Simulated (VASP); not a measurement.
# Ga: the relaxed cell at several levels, part 3 of 3

Which functional gives the lattice of Ga as experiment finds it, and is a dearer one worth its cost? The start is a cell from a database of measured crystal structures.

VASP 6.6.1, plane waves and PAW; the level of theory is named at each step.

So far. Step 3 (Relaxation with PBEsol): It ends at 19.06 Å³/atom, -2.1 % from the start, with 0.04 GPa left. The conventional cell has a = 4.421, b = 7.603 and c = 4.535 Å. Step 4 (Relaxation with PBE): It ends at 20.37 Å³/atom, +4.6 % from the start, with -0.07 GPa left. The conventional cell has a = 4.521, b = 7.788 and c = 4.628 Å.

**6. Relaxation with PBE + D3(BJ)**

This step: PBE with D3(BJ); plane waves and PAW (Ga_d) (VASP 6.6.1).

A dispersion term adds the long-range attraction that semilocal functionals lack. D3 with Becke-Johnson damping keeps a finite attraction at short range.

INCAR

```
SYSTEM = Ga
PREC = Accurate
ENCUT = 520
EDIFF = 1E-06
NELM = 100
ISMEAR = -1
SIGMA = 0.05
LREAL = .FALSE.
ALGO = Normal
GGA = PE
IVDW = 12
NBANDS = 32
LORBIT = 11
LWAVE = .FALSE.
LCHARG = .FALSE.
KPAR = 4
IBRION = 2
NSW = 60
ISIF = 3
EDIFFG = -0.01
```

POSCAR

```
Ga
1.0
    2.2553500000     -3.8224000000      0.0000000000
    2.2553500000      3.8224000000      0.0000000000
    0.0000000000      0.0000000000      4.5167000000
Ga
4
Direct
    0.8475000000      0.1525000000      0.9215000000
    0.3475000000      0.6525000000      0.5785000000
    0.1525000000      0.8475000000      0.0785000000
    0.6525000000      0.3475000000      0.4215000000
```

KPOINTS

```
Automatic mesh
0
Gamma
7 7 6
0 0 0
```

Potentials, in the order of the species: Ga_d (PBE family, release 64).

On the command line:

```sh
> mpirun -np 4 vasp_std
```

The program printed:

```text
[... set-up lines as in an earlier step ...]
 entering main loop
       N       E                     dE             d eps       ncg     rms          rms(c)
[... 13 cycles as in an earlier step ...]
   1 F= -.12758176E+02 E0= -.12754056E+02  d E =-.127582E+02
[... from here on, the cycles between the ionic steps are left out ...]
   2 F= -.12781644E+02 E0= -.12777676E+02  d E =-.234676E-01
   3 F= -.12782024E+02 E0= -.12778049E+02  d E =-.238474E-01
   5 F= -.12785541E+02 E0= -.12782271E+02  d E =-.351771E-02
   7 F= -.12786002E+02 E0= -.12782957E+02  d E =-.397846E-02
   9 F= -.12786002E+02 E0= -.12782991E+02  d E =-.397817E-02
  11 F= -.12786253E+02 E0= -.12783235E+02  d E =-.248516E-03
  13 F= -.12786313E+02 E0= -.12783337E+02  d E =-.592881E-04
  15 F= -.12786326E+02 E0= -.12783343E+02  d E =-.723166E-04
  17 F= -.12786330E+02 E0= -.12783342E+02  d E =-.763198E-04
  19 F= -.12786345E+02 E0= -.12783300E+02  d E =-.148725E-04
  21 F= -.12786487E+02 E0= -.12783496E+02  d E =-.122855E-03
  23 F= -.12786487E+02 E0= -.12783501E+02  d E =-.122055E-03
  25 F= -.12786657E+02 E0= -.12783702E+02  d E =-.170229E-03
  26 F= -.12786659E+02 E0= -.12783740E+02  d E =-.171993E-03
  27 F= -.12786690E+02 E0= -.12783754E+02  d E =-.203544E-03
[...]
reached required accuracy - stopping structural energy minimisation
```

Run time: 8.6 min. Hardware: 4 MPI ranks of AMD EPYC 7R43, shared host; peak memory 1 GiB.

Parts of OUTCAR (step 6):

```text
 Edisp (eV)   -1.19638

 Edisp (eV)   -1.19644

  Total       0.00290     0.00579     0.01388     0.00000     0.00000     0.00000
  in kB       0.06001     0.11954     0.28682     0.00000     0.00000     0.00000
  external pressure =        0.16 kB  Pullay stress =        0.00 kB

 POSITION                                       TOTAL-FORCE (eV/Angst)
 -----------------------------------------------------------------------------------
      2.22403     -2.63745      4.17775         0.000000      0.006788     -0.001217
      2.22403      1.18870      2.65689         0.000000      0.006788      0.001217
      2.22403      2.63745      0.37868         0.000000     -0.006788      0.001217
      2.22403     -1.18870      1.89954         0.000000     -0.006788     -0.001217
 -----------------------------------------------------------------------------------
    total drift:                                0.000000     -0.000000      0.000000

  FREE ENERGIE OF THE ION-ELECTRON SYSTEM (eV)
  ---------------------------------------------------
  free  energy   TOTEN  =       -12.7866900966 eV

  energy  without entropy=      -12.7808173169  energy(sigma->0) =      -12.78375371

[... 2 parts as in an earlier step ...]

[... 2 further parts left out ...]
[key lines of the parts left out:]
E-fermi :   5.1944
```

Dispersion corrections of this kind ignore metallic screening and tend to overbind metals.

It ends at 19.39 Å³/atom, -0.4 % from the start, with 0.02 GPa left. The conventional cell has a = 4.448, b = 7.652 and c = 4.556 Å. Against plain PBE, the dispersion term moves a by -1.6 %, b by -1.7 % and c by -1.5 %.

**7. Relaxation with r2SCAN + rVV10**

This step: r2SCAN with rVV10; plane waves and PAW (Ga_d) (VASP 6.6.1).

LUSE_VDW switches on a nonlocal correlation term for dispersion.

INCAR: that of step 6 with these lines changed.

```diff
@@ -9,4 +9,8 @@
 ALGO = Normal
-GGA = PE
-IVDW = 12
+METAGGA = R2SCAN
+LUSE_VDW = .TRUE.
+IVDW_NL = 2
+BPARAM = 11.95
+CPARAM = 0.0093
+LASPH = .TRUE.
 NBANDS = 32
```

POSCAR is that of step 6.

KPOINTS is that of step 6.

On the command line:

```sh
> mpirun -np 4 vasp_std
```

The program printed:

```text
[banner, memory and clock lines left out]
running    4 mpi-ranks, on    1 nodes
[...]
|                                                                             |
|               ----> ADVICE to this user running VASP <----                  |
|                                                                             |
|     You have switched on vdW-DFT.                                           |
|     This routine was written and supplied by Jiri Klimes. We recommend      |
|     that you carefully read and cite the following publications:            |
|       J. Klimes, D.R. Bowler, A. Michelides                                 |
|          J. Phys.: Cond Matt. 22 022201 (2010)                              |
|       J. Klimes, D.R. Bowler, A. Michelides                                 |
|          Phys. Rev. B. 83, 195131 (2011)                                    |
|     and references therein.                                                 |
|                                                                             |

 [... a notice as in an earlier step ...]

 LDA part: xc-table for (None), standard interpolation
 POSCAR, INCAR and KPOINTS ok, starting setup
[...]
entering main loop
       N       E                     dE             d eps       ncg     rms          rms(c)
Total rVV10 correction in eV:      1.6450124    57.3208244
Total rVV10 correction in eV:      1.6450124    57.3208244
Total rVV10 correction in eV:      1.6450124    57.3208244
Total rVV10 correction in eV:      1.6450124    57.3208244
DAV:   1     0.323596692225E+03    0.32360E+03   -0.26905E+04  4168   0.317E+03
DAV:   2    -0.727340034914E+01   -0.33087E+03   -0.32480E+03  4232   0.570E+02
DAV:   3    -0.478080783450E+02   -0.40535E+02   -0.40163E+02  4776   0.154E+02
DAV:   4    -0.489209801973E+02   -0.11129E+01   -0.11104E+01  4584   0.300E+01
DAV:   5    -0.489450459924E+02   -0.24066E-01   -0.24064E-01  5048   0.445E+00    0.259E+00
Total rVV10 correction in eV:      1.6363070    57.3208253
Total rVV10 correction in eV:      1.6363070    57.3208253
Total rVV10 correction in eV:      1.6363070    57.3208253
Total rVV10 correction in eV:      1.6363070    57.3208253
DAV:   6    -0.440740060512E+02    0.48710E+01   -0.14369E+00  5016   0.157E+01    0.149E+00
Total rVV10 correction in eV:      1.6360660    57.3208253
Total rVV10 correction in eV:      1.6360660    57.3208253
Total rVV10 correction in eV:      1.6360660    57.3208253
Total rVV10 correction in eV:      1.6360660    57.3208253
DAV:   7    -0.440864461124E+02   -0.12440E-01   -0.93222E-02  4736   0.349E+00    0.721E-01
Total rVV10 correction in eV:      1.6365106    57.3208253
Total rVV10 correction in eV:      1.6365106    57.3208253
Total rVV10 correction in eV:      1.6365106    57.3208253
Total rVV10 correction in eV:      1.6365106    57.3208253
DAV:   8    -0.440953128077E+02   -0.88667E-02   -0.24601E-02  5440   0.135E+00    0.140E-01
Total rVV10 correction in eV:      1.6361025    57.3208253
Total rVV10 correction in eV:      1.6361025    57.3208253
Total rVV10 correction in eV:      1.6361025    57.3208253
Total rVV10 correction in eV:      1.6361025    57.3208253
DAV:   9    -0.440941405711E+02    0.11722E-02   -0.10074E-02  4840   0.139E+00    0.410E-02
Total rVV10 correction in eV:      1.6363431    57.3208253
Total rVV10 correction in eV:      1.6363431    57.3208253
Total rVV10 correction in eV:      1.6363431    57.3208253
Total rVV10 correction in eV:      1.6363431    57.3208253
DAV:  10    -0.440941013093E+02    0.39262E-04   -0.58413E-04  4552   0.175E-01    0.289E-02
Total rVV10 correction in eV:      1.6364915    57.3208253
Total rVV10 correction in eV:      1.6364915    57.3208253
Total rVV10 correction in eV:      1.6364915    57.3208253
Total rVV10 correction in eV:      1.6364915    57.3208253
DAV:  11    -0.440940425240E+02    0.58785E-04   -0.17593E-04  5176   0.177E-01    0.843E-03
Total rVV10 correction in eV:      1.6366156    57.3208253
Total rVV10 correction in eV:      1.6366156    57.3208253
Total rVV10 correction in eV:      1.6366156    57.3208253
Total rVV10 correction in eV:      1.6366156    57.3208253
DAV:  12    -0.440940343697E+02    0.81542E-05   -0.42350E-05  5216   0.717E-02    0.188E-03
Total rVV10 correction in eV:      1.6366105    57.3208253
Total rVV10 correction in eV:      1.6366105    57.3208253
Total rVV10 correction in eV:      1.6366105    57.3208253
Total rVV10 correction in eV:      1.6366105    57.3208253
DAV:  13    -0.440940331398E+02    0.12300E-05   -0.29910E-06  3424   0.153E-02    0.143E-03
Total rVV10 correction in eV:      1.6366011    57.3208253
Total rVV10 correction in eV:      1.6366011    57.3208253
Total rVV10 correction in eV:      1.6366011    57.3208253
Total rVV10 correction in eV:      1.6366011    57.3208253
DAV:  14    -0.440940338217E+02   -0.68195E-06   -0.66757E-07  2448   0.110E-02
Total rVV10 correction in eV:      1.6365963    57.3208253
Total rVV10 correction in eV:      1.6365963    57.3208253
Total rVV10 correction in eV:      1.6365963    57.3208253
Total rVV10 correction in eV:      1.6365963    57.3208253
Total rVV10 correction in eV:      1.6365994    57.3208253
Total rVV10 correction in eV:      1.6365994    57.3208253
Total rVV10 correction in eV:      1.6365994    57.3208253
Total rVV10 correction in eV:      1.6365994    57.3208253
   1 F= -.44094034E+02 E0= -.44090875E+02  d E =-.440940E+02
[... from here on, the cycles between the ionic steps are left out ...]
   2 F= -.44136737E+02 E0= -.44134436E+02  d E =-.427030E-01
   3 F= -.44136739E+02 E0= -.44134439E+02  d E =-.427055E-01
   4 F= -.44141720E+02 E0= -.44139431E+02  d E =-.498044E-02
   5 F= -.44142769E+02 E0= -.44140489E+02  d E =-.602970E-02
   6 F= -.44143345E+02 E0= -.44141077E+02  d E =-.575929E-03
   7 F= -.44143407E+02 E0= -.44141134E+02  d E =-.637645E-03
   8 F= -.44143410E+02 E0= -.44141139E+02  d E =-.640725E-03
   9 F= -.44143780E+02 E0= -.44141507E+02  d E =-.370285E-03
  10 F= -.44144450E+02 E0= -.44142185E+02  d E =-.104071E-02
[...]
hard stop encountered!  aborting job ...
[...]
soft stop encountered!  aborting job ...
  11 F= -.44144567E+02 E0= -.44142315E+02  d E =-.450515E-02
 deleting file STOPCAR
```

Run time: 31 min. Hardware: 4 MPI ranks; peak memory 1.7 GiB.

The run was stopped at its time limit, by a STOPCAR file.

By then 10 ionic steps had been finished.

More ranks or a longer limit would be the way on, or going on from the last geometry.

**8. Relaxation with BLYP + D3(BJ)**

This step: BLYP with D3(BJ); plane waves and PAW (Ga_d) (VASP 6.6.1).

BLYP comes from molecular chemistry and underbinds dense solids.

INCAR: that of step 7 with these lines changed.

```diff
@@ -9,8 +9,12 @@
 ALGO = Normal
-METAGGA = R2SCAN
-LUSE_VDW = .TRUE.
-IVDW_NL = 2
-BPARAM = 11.95
-CPARAM = 0.0093
-LASPH = .TRUE.
+GGA = B5
+ALDAX = 1
+AGGAX = 1
+AGGAC = 1
+ALDAC = 0
+IVDW = 12
+VDW_S6 = 1
+VDW_S8 = 2.6996
+VDW_A1 = 0.4298
+VDW_A2 = 4.2359
 NBANDS = 32
```

POSCAR is that of step 7.

KPOINTS is that of step 7.

On the command line:

```sh
> mpirun -np 4 vasp_std
```

The program printed:

```text
[banner, memory and clock lines left out]
running    4 mpi-ranks, on    1 nodes
[...]
[... a notice as in an earlier step ...]

 LDA part: xc-table for (Slater(with rela. corr.)+VWN5), standard interpolation
 POSCAR, INCAR and KPOINTS ok, starting setup
[...]
entering main loop
       N       E                     dE             d eps       ncg     rms          rms(c)
DAV:   1     0.359560992398E+03    0.35956E+03   -0.26217E+04  4184   0.309E+03
DAV:   2     0.328315807215E+02   -0.32673E+03   -0.32082E+03  4256   0.558E+02
DAV:   3    -0.748103700049E+01   -0.40313E+02   -0.39914E+02  4760   0.152E+02
DAV:   4    -0.861232268617E+01   -0.11313E+01   -0.11297E+01  4552   0.299E+01
[...]
DAV:  11    -0.854237123429E+01   -0.32721E-05   -0.44627E-05  4648   0.752E-02    0.514E-03
DAV:  12    -0.854237118592E+01    0.48374E-07   -0.11799E-05  4864   0.402E-02    0.110E-03
DAV:  13    -0.854237118340E+01    0.25157E-08   -0.12278E-06  3072   0.124E-02
   1 F= -.11356495E+02 E0= -.11352300E+02  d E =-.113565E+02
[... from here on, the cycles between the ionic steps are left out ...]
   2 F= -.11381901E+02 E0= -.11377196E+02  d E =-.254052E-01
   3 F= -.11382106E+02 E0= -.11377416E+02  d E =-.256103E-01
   4 F= -.11384273E+02 E0= -.11379707E+02  d E =-.216739E-02
   5 F= -.11385547E+02 E0= -.11381179E+02  d E =-.344179E-02
   6 F= -.11385617E+02 E0= -.11381302E+02  d E =-.351140E-02
   7 F= -.11386906E+02 E0= -.11382912E+02  d E =-.128869E-02
   8 F= -.11387088E+02 E0= -.11383324E+02  d E =-.147054E-02
   9 F= -.11387508E+02 E0= -.11383736E+02  d E =-.420503E-03
  10 F= -.11387743E+02 E0= -.11383959E+02  d E =-.655870E-03
  11 F= -.11388033E+02 E0= -.11384218E+02  d E =-.289221E-03
  12 F= -.11388168E+02 E0= -.11384332E+02  d E =-.424064E-03
  13 F= -.11388325E+02 E0= -.11384447E+02  d E =-.581212E-03
  14 F= -.11388404E+02 E0= -.11384571E+02  d E =-.792136E-04
  15 F= -.11388403E+02 E0= -.11384583E+02  d E =-.784542E-04
  16 F= -.11388405E+02 E0= -.11384577E+02  d E =-.803173E-04
  17 F= -.11388404E+02 E0= -.11384581E+02  d E =-.797682E-04
  18 F= -.11388487E+02 E0= -.11384673E+02  d E =-.824055E-04
  19 F= -.11388607E+02 E0= -.11384827E+02  d E =-.202300E-03
[...]
reached required accuracy - stopping structural energy minimisation
```

Elapsed: 9.5 min, on 4 MPI ranks; peak memory 1 GiB; 37 min of CPU time.

OUTCAR, selected parts (step 8):

```text
 Edisp (eV)   -2.76556

 Edisp (eV)   -2.76578

  Total       0.01905     0.03028     0.02958     0.00000    -0.00000     0.00000
  in kB       0.38540     0.61244     0.59830     0.00000    -0.00000     0.00000
  external pressure =        0.53 kB  Pullay stress =        0.00 kB

 POSITION                                       TOTAL-FORCE (eV/Angst)
 -----------------------------------------------------------------------------------
      2.25241     -2.64222      4.19043         0.000000     -0.002351     -0.003138
      2.25241      1.19020      2.69132         0.000000     -0.002351      0.003138
      2.25241      2.64222      0.39741         0.000000      0.002351      0.003138
      2.25241     -1.19020      1.89651         0.000000      0.002351     -0.003138
 -----------------------------------------------------------------------------------
    total drift:                                0.000000      0.000000      0.000000

  FREE ENERGIE OF THE ION-ELECTRON SYSTEM (eV)
  ---------------------------------------------------
  free  energy   TOTEN  =       -11.3886067671 eV

  energy  without entropy=      -11.3810463178  energy(sigma->0) =      -11.38482654

[... 2 parts as in an earlier step ...]

[... 2 further parts left out ...]
[key lines of the parts left out:]
E-fermi :   5.4324
```

It ends at 19.80 Å³/atom, +1.7 % from the start, with 0.05 GPa left. The conventional cell has a = 4.505, b = 7.665 and c = 4.588 Å.

**9. Relaxation with PBEsol + D3(BJ)**

This step: PBEsol with D3(BJ); plane waves and PAW (Ga_d) (VASP 6.6.1).

INCAR: that of step 8 with these lines changed.

```diff
@@ -9,12 +9,4 @@
 ALGO = Normal
-GGA = B5
-ALDAX = 1
-AGGAX = 1
-AGGAC = 1
-ALDAC = 0
+GGA = PS
 IVDW = 12
-VDW_S6 = 1
-VDW_S8 = 2.6996
-VDW_A1 = 0.4298
-VDW_A2 = 4.2359
 NBANDS = 32
```

POSCAR is that of step 8.

KPOINTS is that of step 8.

On the command line:

```sh
> mpirun -np 4 vasp_std
```

The program printed:

```text
[... set-up lines as in an earlier step ...]
 entering main loop
       N       E                     dE             d eps       ncg     rms          rms(c)
[... 13 cycles as in an earlier step ...]
   1 F= -.14525354E+02 E0= -.14521162E+02  d E =-.145254E+02
[... from here on, the cycles between the ionic steps are left out ...]
   2 F= -.14606165E+02 E0= -.14603009E+02  d E =-.808105E-01
   3 F= -.14606214E+02 E0= -.14603030E+02  d E =-.808595E-01
   4 F= -.14609288E+02 E0= -.14606535E+02  d E =-.307368E-02
   5 F= -.14609889E+02 E0= -.14607338E+02  d E =-.367520E-02
   6 F= -.14611464E+02 E0= -.14609119E+02  d E =-.157493E-02
   7 F= -.14611460E+02 E0= -.14609111E+02  d E =-.157126E-02
   8 F= -.14611687E+02 E0= -.14609302E+02  d E =-.226364E-03
   9 F= -.14611681E+02 E0= -.14609300E+02  d E =-.220130E-03
  10 F= -.14611684E+02 E0= -.14609301E+02  d E =-.223516E-03
  11 F= -.14611686E+02 E0= -.14609302E+02  d E =-.225121E-03
  12 F= -.14611797E+02 E0= -.14609409E+02  d E =-.111663E-03
  13 F= -.14612001E+02 E0= -.14609600E+02  d E =-.315082E-03
  14 F= -.14612026E+02 E0= -.14609621E+02  d E =-.340188E-03
  15 F= -.14612118E+02 E0= -.14609731E+02  d E =-.924590E-04
 trial-energy change:   -0.000092  1 .order   -0.000079   -0.000113   -0.000045
 step:   1.1560(harm=  1.5286)  dis= 0.00186  next Energy=   -14.612125 (dE=-0.988E-04)
 reached required accuracy - stopping structural energy minimisation
```

The job ended after 4.9 min (4 MPI ranks; peak memory 1.1 GiB).

Parts of OUTCAR (step 9):

```text
 Edisp (eV)   -1.23452

 Edisp (eV)   -1.23331

  Total      -0.01599    -0.00343     0.02807     0.00000    -0.00000     0.00000
  in kB      -0.35043    -0.07521     0.61517     0.00000    -0.00000     0.00000
  external pressure =        0.06 kB  Pullay stress =        0.00 kB

 POSITION                                       TOTAL-FORCE (eV/Angst)
 -----------------------------------------------------------------------------------
      2.17865     -2.58847      4.09729         0.000000      0.000918     -0.005906
      2.17865      1.16688      2.60434         0.000000      0.000918      0.005906
      2.17865      2.58847      0.37047         0.000000     -0.000918      0.005906
      2.17865     -1.16688      1.86341         0.000000     -0.000918     -0.005906
 -----------------------------------------------------------------------------------
    total drift:                                0.000000     -0.000000      0.000000

  FREE ENERGIE OF THE ION-ELECTRON SYSTEM (eV)
  ---------------------------------------------------
  free  energy   TOTEN  =       -14.6121182385 eV

  energy  without entropy=      -14.6073445048  energy(sigma->0) =      -14.60973137

[... 2 parts as in an earlier step ...]

[... 2 further parts left out ...]
[key lines of the parts left out:]
E-fermi :   5.5773
```

It ends at 18.28 Å³/atom, -6.1 % from the start, with 0.01 GPa left. The conventional cell has a = 4.357, b = 7.511 and c = 4.468 Å. Against plain PBEsol, the dispersion term moves a by -1.4 %, b by -1.2 % and c by -1.5 %.

**10. The cells as a table**

This step: relaxed cells at several levels; plane waves and PAW (VASP 6.6.1).

No new run; the numbers come from the runs before.

Lengths are those of the conventional cell; cost is the wall time of each run, as given at its step, times its ranks, without the set-up around it. Results by level, by row:

| level | volume (Å³/atom) | change from the start (%) | a (Å) | b (Å) | c (Å) | cost (core minutes) |
| --- | --- | --- | --- | --- | --- | --- |
| LDA | 18.32 | -5.9 | 4.362 | 7.496 | 4.482 | 29 |
| PBEsol | 19.06 | -2.1 | 4.421 | 7.603 | 4.535 | 22.5 |
| PBE | 20.37 | 4.6 | 4.521 | 7.788 | 4.628 | 20.5 |
| PBE + D3(BJ) | 19.39 | -0.4 | 4.448 | 7.652 | 4.556 | 34.5 |
| BLYP + D3(BJ) | 19.8 | 1.7 | 4.505 | 7.665 | 4.588 | 38.1 |
| PBEsol + D3(BJ) | 18.28 | -6.1 | 4.357 | 7.511 | 4.468 | 19.6 |

**11. Results**

| Quantity | Value |
| --- | --- |
| volume, LDA | 18.32 Å³/atom |
| volume, PBEsol | 19.06 Å³/atom |
| volume, PBE | 20.37 Å³/atom |
| volume, PBE + D3(BJ) | 19.39 Å³/atom |
| volume, BLYP + D3(BJ) | 19.80 Å³/atom |
| volume, PBEsol + D3(BJ) | 18.28 Å³/atom |

**Reading.** For Ga the levels give volumes between 18.28 Å³/atom (PBEsol + D3(BJ)) and 20.37 Å³/atom (PBE), a spread of 11.4 %, while the cost of the finished runs spans a factor of 1.9. Against the volume of the start, a cell from experiment, PBE + D3(BJ) comes nearest (-0.4 %) and PBEsol + D3(BJ) lies farthest (-6.1 %); thermal expansion is in that cell alone. Within 2 % of it: PBE + D3(BJ) and BLYP + D3(BJ). The costs hold the number of ionic steps as well as the price of the functional. Against the listed lengths the levels give a from -3.4 % to +0.2 %, b from -1.9 % to +1.9 % and c from -1.1 % to +2.5 %. Adding D3(BJ) to PBE changes the volume by -4.8 % (a by -1.6 %, b by -1.7 % and c by -1.5 %). Adding D3(BJ) to PBEsol changes the volume by -4.1 % (a by -1.4 %, b by -1.2 % and c by -1.5 %). Pairwise corrections of the D and TS kind ignore the screening in a metal, so they may overbind here. Within 0.02 Å all end in space group Cmce; the runs can't lower the symmetry of the start. The k-sampling is coarse for a metal, so the Fermi level, pressures and the shape of the cell carry errors. Not obtained: r2SCAN, because the run hit its time limit. Not obtained: r2SCAN + rVV10, because the run hit its time limit. Each is a single relaxation on the plane waves of the start cell, so larger changes of volume carry a basis-set error that was not tested here. Zero-point and thermal expansion are not included.

[Lines on the potential files, build, host, timing and source positions are cut from VASP's logs without a mark.]

[Logs are printed without paths, hosts, clocks, repeated set-up lines and the standing remarks that a program may print on its own settings, such as how far it seeks lower states.]

[Hosts, paths, dates, database ids (printed as entryN), source tags and the programs' standing remarks are cut or masked in the printed files.]

[A measured line is paired with the nearest computed mode of its activity, which favours agreement.]

[In band tables of VASP the shares of atoms and orbitals are scaled to a sum of 1 inside the atoms' spheres.]
